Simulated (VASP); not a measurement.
# LuSb (Fm-3m) in VASP: single point with r2SCAN

Aim: the single point of LuSb with r2SCAN.

All numbers are computed with VASP 6.6.1; they aren't measurements. Logs are shortened: lines on timing, memory, paths and dates and some standing lists are left out, and cuts for length are marked.

## 1. The cell of the first run

The structure is cubic, space group Fm-3m (No. 225). Conventional cell: a = 6.079 Å, b = 6.079 Å, c = 6.079 Å, α = 90.00°, β = 90.00°, γ = 90.00°. Lu (site symmetry m-3m) has 6 Sb at 3.04 Å within 4.0 Å. Within 4.0 Å of Sb (site symmetry m-3m) lie 6 Lu at 3.04 Å.

## 2. Single point, r2SCAN

Contents of POSCAR:

```
LuSb
1.0
    0.0000000000      3.0393310000      3.0393310000
    3.0393310000      0.0000000000      3.0393310000
    3.0393310000      3.0393310000      0.0000000000
Lu Sb
1 1
Direct
    0.0000000000      0.0000000000      0.0000000000
    0.5000000000      0.5000000000      0.5000000000
```

Contents of INCAR.step1:

```
ALGO = Normal ; EDIFF = 1E-4
ENCUT = 520 ; GGA = PE
ISMEAR = 0 ; LASPH = True
LCHARG = False ; LREAL = False
LWAVE = True ; NBANDS = 22
NELM = 100 ; PREC = Accurate
SIGMA = 0.1
```

Contents of INCAR.step2:

```
ALGO = Normal ; EDIFF = 1E-7
ENCUT = 520 ; ISIF = 2
ISMEAR = 0 ; ISTART = 1
LASPH = True ; LCHARG = False
LMIXTAU = True ; LREAL = False
LWAVE = False ; METAGGA = R2SCAN
NBANDS = 22 ; NELM = 100
PREC = Accurate ; SIGMA = 0.1
```

Contents of KPOINTS:

```
k-points
0
Gamma
  16 16 16
```

Potentials or basis: VASP PAW PBE potentials, release 64 (Lu, Sb).

Launch:

```console
> cat potpaw_PBE.64/Lu/POTCAR potpaw_PBE.64/Sb/POTCAR > POTCAR
> cp INCAR.step1 INCAR
> mpirun -np 1 vasp_std > vasp.out
> cp INCAR.step2 INCAR
> mpirun -np 1 vasp_std > vasp.out
```

OUTCAR:

```text
EDIFF = 1E-7
   ENCUT = 520
   ISIF = 2
   ISMEAR = 0
   ISTART = 1
   LASPH = True
   LREAL = False
   METAGGA = R2SCAN
   NELM = 100
   PREC = Accurate

 ion  position               nearest neighbor table
   1  0.000  0.000  0.000-   2 3.04   2 3.04   2 3.04   2 3.04   2 3.04   2 3.04
   2  0.500  0.500  0.500-   1 3.04   1 3.04   1 3.04   1 3.04   1 3.04   1 3.04

  LATTYP: Found a face centered cubic cell.
 ALAT       =     6.0786620000

  Lattice vectors:

 A1 = (   0.0000000000,   3.0393310000,   3.0393310000)
 A2 = (   3.0393310000,   0.0000000000,   3.0393310000)
 A3 = (   3.0393310000,   3.0393310000,   0.0000000000)

Analysis of symmetry for initial positions (statically):
=====================================================================
 Subroutine PRICEL returns:
 Original cell was already a primitive cell.

 Routine SETGRP: Setting up the symmetry group for a
 face centered cubic supercell.

 Subroutine GETGRP returns: Found 48 space group operations
 (whereof 48 operations were pure point group operations)
 out of a pool of 48 trial point group operations.

The static configuration has the point symmetry O_h .

Analysis of symmetry for dynamics (positions and initial velocities):
=====================================================================
 Subroutine PRICEL returns:
 Original cell was already a primitive cell.

 Routine SETGRP: Setting up the symmetry group for a
 face centered cubic supercell.

 Subroutine GETGRP returns: Found 48 space group operations
 (whereof 48 operations were pure point group operations)
 out of a pool of 48 trial point group operations.

The dynamic configuration has the point symmetry O_h .

 Subroutine INISYM returns: Found 48 space group operations
 (whereof 48 operations are pure point group operations),
 and found     1 'primitive' translations

----------------------------------------------------------------------------------------

                                     Primitive cell

  volume of cell :      56.1518

  direct lattice vectors                    reciprocal lattice vectors
     0.000000000  3.039331000  3.039331000    -0.164509887  0.164509887  0.164509887
     3.039331000  0.000000000  3.039331000     0.164509887 -0.164509887  0.164509887
     3.039331000  3.039331000  0.000000000     0.164509887  0.164509887 -0.164509887

  length of vectors
     4.298263121  4.298263121  4.298263121     0.284939483  0.284939483  0.284939483

  position of ions in fractional coordinates (direct lattice)
     0.000000000  0.000000000  0.000000000
     0.500000000  0.500000000  0.500000000

  ion indices of the primitive-cell ions
   primitive index   ion index
                 1           1
                 2           2

----------------------------------------------------------------------------------------

 KPOINTS: k-points

Automatic generation of k-mesh.
 Grid dimensions read from file:
 generate k-points for:   16   16   16

 Generating k-lattice:

  Cartesian coordinates                     Fractional coordinates (reciprocal lattice)
    -0.010281868  0.010281868  0.010281868     0.062500000  0.000000000  0.000000000
     0.010281868 -0.010281868  0.010281868     0.000000000  0.062500000  0.000000000
     0.010281868  0.010281868 -0.010281868     0.000000000  0.000000000  0.062500000

  Length of vectors
     0.017808718  0.017808718  0.017808718

  Shift w.r.t. Gamma in fractional coordinates (k-lattice)
     0.000000000  0.000000000  0.000000000

 Subroutine IBZKPT returns following result:
 ===========================================

 Found    145 irreducible k-points:

 Following reciprocal coordinates:
            Coordinates               Weight
  0.000000  0.000000  0.000000      1.000000
  0.062500  0.000000  0.000000      8.000000
  0.125000  0.000000  0.000000      8.000000
  0.187500  0.000000  0.000000      8.000000
  0.250000  0.000000  0.000000      8.000000
  0.312500  0.000000  0.000000      8.000000
[... 16 lines left out ...]
 -0.125000  0.062500  0.000000     24.000000
 -0.062500  0.062500  0.000000     12.000000
 [... further k-points ...]
   k-points           NKPTS =    145   k-points in BZ     NKDIM =    145   number of bands    NBANDS=     22
   number of dos      NEDOS =    301   number of ions     NIONS =      2
   total plane-waves  NPLWV =  32768
   dimension x,y,z NGX =    32 NGY =   32 NGZ =   32
   dimension x,y,z NGXF=    64 NGYF=   64 NGZF=   64
   ions per type =               1   1
   NGX,Y,Z   is equivalent  to a cutoff of  12.38, 12.38, 12.38 a.u.
   NGXF,Y,Z  is equivalent  to a cutoff of  24.75, 24.75, 24.75 a.u.
 SYSTEM =  unknown system
   PREC   = accura    normal or accurate (medium, high low for compatibility)
   ISTART =      1    job   : 0-new  1-cont  2-samecut
   ICHARG =      0    charge: 1-file 2-atom 10-const
   ISPIN  =      1    spin polarized calculation?
   LNONCOLLINEAR =      F non collinear calculations
   LSORBIT =      F    spin-orbit coupling
   LASPH  =      T    aspherical Exc in radial PAW
   ENCUT  =  520.0 eV  38.22 Ry    6.18 a.u.   7.99  7.99  7.99*2*pi/ulx,y,z
   NELM   =    100;   NELMIN=  2; NELMDL=  0     # of ELM steps
   EDIFF  = 0.1E-06   stopping-criterion for ELM
   LREAL  =      F    real-space projection
   EDIFFG = 0.1E-05   stopping-criterion for IOM
   NSW    =      0    number of steps for IOM
   IBRION =     -1    ionic relax: 0-MD 1-quasi-New 2-CG
   NFREE  =      0    steps in history (QN), initial steepest desc. (CG)
   ISIF   =      2    stress and relaxation
   ISYM   =      2    0-nonsym 1-usesym 2-fastsym
   POTIM  = 0.5000    time-step for ionic-motion
   TEBEG  =    0.0;   TEEND  =   0.0 temperature during run
   PSTRESS=    0.0 pullay stress
   NELECT =      30.0000    total number of electrons
   NUPDOWN=      -1.0000    fix difference up-down
   EMIN   =  10.00;   EMAX   =-10.00  energy-range for DOS
   EFERMI =   0.00;   METHOD = LEGACY
   ISMEAR =     0;   SIGMA  =   0.10  broadening in eV -4-tet -1-fermi 0-gaus
   EFERMI_NEDOS =   21; number of points for ismear=-14 and -15
   IALGO  =     38    algorithm
   IMIX   =      4    mixing-type and parameters
     AMIX     =   0.40;   BMIX     =  1.00
     AMIX_MAG =   1.60;   BMIX_MAG =  1.00
  volume/ion in A,a.u.               =      28.08       189.47
  Fermi-wavevector in a.u.,A,eV,Ry     =   1.328395  2.510303 24.009295  1.764633
  Thomas-Fermi vector in A             =   2.457636
   LORBIT       =      0    0 simple, 1 ext, 2 COOP (PROOUT), +10 PAW based schemes
   METAGGA = R2SCAN    functional components
   LHFCALC =     F    Hartree Fock is set to
   AEXX    =    0.0000 exact exchange contribution
   IVDW    =     0    specifies the selected vdW correction
   LEPSILON=     F    determine dielectric tensor
   LRPA    =     F    only Hartree local field effects (RPA)
 non-spin polarized calculation
 Gauss-broadening in eV      SIGMA  =   0.10
  energy-cutoff  :      520.00
  volume of cell :       56.15
 maximum number of plane-waves:      1540
   NGX = 15   NGY = 15   NGZ = 15

 number of electron      30.0000010 magnetization

 Free energy of the ion-electron system (eV)
  ---------------------------------------------------
  ext. energy  EPLUGINS =         0.00000000
  ---------------------------------------------------
  free energy    TOTEN  =       -66.19091540 eV

  energy without entropy =      -66.18974312  energy(sigma->0) =      -66.19032926

 E-fermi :   4.9768     XC(G=0): -10.9261

 val. band max:        4.9670837232   @ k =   0.4375   0.3750   0.0000
 cond. band min:       5.0013628525   @ k =  -0.0625   0.0625   0.0000
 fundamental gap:      0.0342791293
 Fermi energy:         4.9768180974

 k-point     1 :       0.0000    0.0000    0.0000
  band No.  band energies     occupation
      1     -53.5053      2.00000
      2     -23.4914      2.00000
      3     -23.4913      2.00000
      4     -23.4912      2.00000
      5      -5.9421      2.00000
      6      -0.7162      2.00000
[... 14 lines left out ...]
     21       9.3255      0.00000
     22      12.2961      0.00000

 k-point     2 :       0.0625    0.0000    0.0000
  band No.  band energies     occupation
      1     -53.5052      2.00000
      2     -23.4936      2.00000
      3     -23.4915      2.00000
      4     -23.4914      2.00000
      5      -5.8945      2.00000
      6      -0.7164      2.00000
[... 14 lines left out ...]
     21       9.6411      0.00000
     22      12.4372      0.00000

 k-point     3 :       0.1250    0.0000    0.0000
  band No.  band energies     occupation
      1     -53.5051      2.00000
      2     -23.5004      2.00000
      3     -23.4918      2.00000
      4     -23.4916      2.00000
      5      -5.7543      2.00000
      6      -0.7171      2.00000
[... 14 lines left out ...]
     21      10.4122      0.00000
     22      12.8036      0.00000

 k-point     4 :       0.1875    0.0000    0.0000
  band No.  band energies     occupation
      1     -53.5049      2.00000
      2     -23.5104      2.00000
      3     -23.4922      2.00000
      4     -23.4921      2.00000
      5      -5.5286      2.00000
      6      -0.7177      2.00000
[... 14 lines left out ...]
     21      11.2715      0.00000
     22      13.0827      0.00000

 k-point     5 :       0.2500    0.0000    0.0000
  band No.  band energies     occupation
      1     -53.5046      2.00000
      2     -23.5222      2.00000
      3     -23.4927      2.00000
      4     -23.4926      2.00000
      5      -5.2315      2.00000
      6      -0.7170      2.00000
[... 417 lines left out ...]
 k-point    22 :      -0.1875    0.0625    0.0000
  band No.  band energies     occupation
      1     -53.5048      2.00000
      2     -23.5144      2.00000
      3     -23.4952      2.00000
      4     -23.4911      2.00000
      5      -5.4014      2.00000
      6      -0.7164      2.00000
[... 14 lines left out ...]
     21      11.6010      0.00000
     22      13.1860      0.00000

 k-point    23 :      -0.1250    0.0625    0.0000
  band No.  band energies     occupation
      1     -53.5050      2.00000
      2     -23.5041      2.00000
      3     -23.4942      2.00000
      4     -23.4909      2.00000
      5      -5.6490      2.00000
      6      -0.7163      2.00000
[... 14 lines left out ...]
     21      10.9523      0.00000
     22      13.0381      0.00000

 k-point    24 :      -0.0625    0.0625    0.0000
  band No.  band energies     occupation
      1     -53.5051      2.00000
      2     -23.4967      2.00000
      3     -23.4929      2.00000
      4     -23.4910      2.00000
      5      -5.8165      2.00000
      6      -0.7161      2.00000
[... 14 lines left out ...]
     21      10.1313      0.00000
     22      12.6573      0.00000

 [... further k-points ...]

------------------------ aborting loop because EDIFF is reached ----------------------------------------

  FORCE on cell =-STRESS in cart. coord.  units (eV):
  Direction    XX          YY          ZZ          XY          YZ          ZX
  --------------------------------------------------------------------------------------
  -------------------------------------------------------------------------------------
  Total        0.1023240      0.1023240      0.1023240     -0.0000000     -0.0000000      0.0000000
  in kB        2.9196061      2.9196061      2.9196061     -0.0000000     -0.0000000      0.0000000
  external PRESSURE =       2.9196061 kB  Pullay stress =       0.0000000 kB

 VOLUME and BASIS-vectors are now :
 -----------------------------------------------------------------------------
  energy-cutoff  :      520.00
  volume of cell :       56.15
      direct lattice vectors                 reciprocal lattice vectors
     0.000000000  3.039331000  3.039331000    -0.164509887  0.164509887  0.164509887
     3.039331000  0.000000000  3.039331000     0.164509887 -0.164509887  0.164509887
     3.039331000  3.039331000  0.000000000     0.164509887  0.164509887 -0.164509887

 POSITION                                       TOTAL-FORCE (eV/Angst)
 -----------------------------------------------------------------------------------
      0.00000      0.00000      0.00000         0.000000      0.000000      0.000000
      3.03933      3.03933      3.03933        -0.000000      0.000000      0.000000
 -----------------------------------------------------------------------------------
    total drift:                                0.000000     -0.000000     -0.000000

  FREE ENERGIE OF THE ION-ELECTRON SYSTEM (eV)
  ---------------------------------------------------
  free  energy   TOTEN  =       -66.1909154033 eV

  energy  without entropy=      -66.1897431241  energy(sigma->0) =      -66.19032926
```

It took 9.4 min on 1 thread of AMD EPYC 7R13 (Zen 3), shared host; peak memory 0.31 GiB.

Results:

```
Free energy            : -66.1909 eV
Pressure               : 0.3 GPa
Band gap on the k mesh : zero (bands 15 and 16 overlap by 1.04 eV)
```

Caveat: the PAW data sets were made with another functional, which shifts forces and pressure a little; spin-orbit coupling is left out, which moves the levels of the heavy elements.

The gap in the log of VASP goes by the Fermi energy; the results here count the filled bands.